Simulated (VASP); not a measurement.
Wanted: the native input for a VASP 6.6.1 run.

```yaml
Task: single point
Functional: LDA
Potentials_or_basis: VASP PAW LDA potentials, release 64 (Pb_d, Br, F)
Cutoff: 520 eV
k_mesh: 2 × 2 × 1
Occupations: fermi-dirac, width 0.05 eV
Spin: no spin polarisation
Dipole_correction: no
Further_INCAR_settings: ALGO = Fast; EDIFF = 1e-06; NBANDS = 68
```

The structure of PbBrF lies in POSCAR:

```
PbBrF
1.0
    5.9114130000     -0.0000001814      0.0000000000
   -2.9557062500      8.1452010907      0.0000000000
    0.0000000000      0.0000000000     18.0953380000
Pb Br F
4 4 4
Direct
    0.7068355726      0.9136711452      0.1319387780
    0.3675811500      0.2351623000      0.1016860000
    0.2636292494      0.0272584989      0.2921493949
    0.9341878902      0.3683757804      0.2295628370
    0.9348760000      0.3697520000      0.0780939000
    0.1222789114      0.7445578227      0.2095955229
    0.4935543641      0.4871087282      0.2230601453
    0.7445852365      0.9891704730      0.3372144823
    0.5000000000      0.0000000000      0.0552629000
    0.0000000000      0.0000000000      0.0552629000
    0.0785233849      0.1312047052      0.1964895974
    0.5526813203      0.1312047052      0.1964895974
```

The input as run:

INCAR

```
PREC = Accurate
ENCUT = 520
EDIFF = 1E-6
ISMEAR = -1
SIGMA = 0.05
LREAL = F
LASPH = T
NELM = 100
ALGO = Fast
ISIF = 2
LWAVE = F
LCHARG = F
NBANDS = 68
```

KPOINTS

```
regular mesh
0
Gamma
  2 2 1
```

Potentials or basis: VASP PAW LDA potentials, release 64 (Pb_d, Br, F).

Run with:

```console
$ cat potpaw_LDA.64/Pb_d/POTCAR potpaw_LDA.64/Br/POTCAR potpaw_LDA.64/F/POTCAR > POTCAR
$ mpirun -np 1 vasp_std > vasp.out
```

Results of the run:

```json
{
  "Largest force": "1.526 eV/Å",
  "Band gap on the k mesh": "2.94 eV, indirect (least direct gap 3.10 eV)"
}
```

Caveat: the k mesh is coarse (spacing up to 0.57 Å⁻¹), so the values aren't converged; spin-orbit coupling is left out, which as a rule narrows the gap of such compounds by several tenths of an eV.

Run time: 4.7 min on 1 thread of Intel(R) Xeon(R) 6975P-C (Granite Rapids) (shared host), peak memory 0.67 GiB.
